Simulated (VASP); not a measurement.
ScSi2:

```
Sc Si
1.0
     3.64087   -0.00989   -0.01670
    -1.82900    3.24324    0.04515
    -0.01766    0.04493    3.80849
Sc Si
1 2
Direct
  0.00000 0.00000 0.00000
  0.66667 0.33333 0.50000
  0.33333 0.66667 0.50000
```

The cell isn't the ideal one: cell strained at random at fixed volume.

| Item | Value |
| --- | --- |
| Program | VASP 6.6.1 |
| Task | relaxation of the atoms |
| Functional | LDA |
| Potentials or basis | VASP PAW LDA potentials, release 54 (Sc_sv, Si) |
| Cutoff | 520 eV |
| k mesh | 8 × 8 × 7 |
| Occupations | gaussian, width 0.1 eV |
| Spin | no spin polarisation |

At the start: pressure 16.4 GPa; volume 14.97 Å³/atom.

Q: Where does the relaxation end?

A: Over 28 steps the energy falls by 29.1 meV/atom; space group P-1 (No. 2, to 0.05 Å).

Step by step:
| step | energy change (eV) | largest force (eV/Å) | pressure (GPa) |
| --- | --- | --- | --- |
| 1 | 0.0000 | 0.6253 | 16.43 |
| 2 | 0.0033 | 0.7661 | 16.39 |
| 3 | -0.0089 | 0.0143 | 16.35 |
| 4 | -0.0089 | 0.0194 | 16.35 |
| 5 | -0.0089 | 0.0186 | 16.35 |
| 6 | -0.0089 | 0.0113 | 16.35 |
| 7 | -0.0089 | 0.0125 | 16.35 |
| 8 | -0.0089 | 0.0172 | 16.35 |
| 9 | -0.0090 | 0.0267 | 16.35 |
| 10 | -0.0094 | 0.0459 | 16.35 |
| 11 | -0.0106 | 0.0838 | 16.33 |
| 12 | -0.0151 | 0.1560 | 16.29 |
| 13 | -0.0313 | 0.2737 | 16.15 |
| 14 | -0.0732 | 0.3336 | 15.60 |
| 15 | 0.0321 | 1.0037 | 14.09 |
| 16 | -0.0813 | 0.3223 | 15.38 |
| 17 | -0.0839 | 0.3309 | 15.06 |
| 18 | -0.0842 | 0.3227 | 15.16 |
| 19 | -0.0842 | 0.3258 | 15.12 |
| 20 | -0.0854 | 0.2553 | 15.10 |
| 21 | -0.0873 | 0.0446 | 15.08 |
| 22 | -0.0874 | 0.0089 | 15.08 |
| 23 | -0.0874 | 0.0104 | 15.08 |
| 24 | -0.0874 | 0.0071 | 15.08 |
| 25 | -0.0874 | 0.0032 | 15.08 |
| 26 | -0.0874 | 0.0029 | 15.08 |
| 27 | -0.0874 | 0.0022 | 15.08 |
| 28 | -0.0874 | 0.0010 | 15.09 |

Final structure:
```
Sc Si
1.0
     3.64087   -0.00989   -0.01670
    -1.82900    3.24324    0.04515
    -0.01766    0.04493    3.80849
Sc Si
1 2
Direct
  0.00000 0.00000 0.00000
  0.66447 0.33056 0.43062
  0.33553 0.66944 0.56938
```

The LDA relaxation behind this (3 atoms in its input) needed 9.3 min of wall time on one MPI rank of Intel Xeon Platinum 8559C (Emerald Rapids). Launch command: `mpirun -np 1 vasp_std > vasp.out`. The host was shared with other jobs.
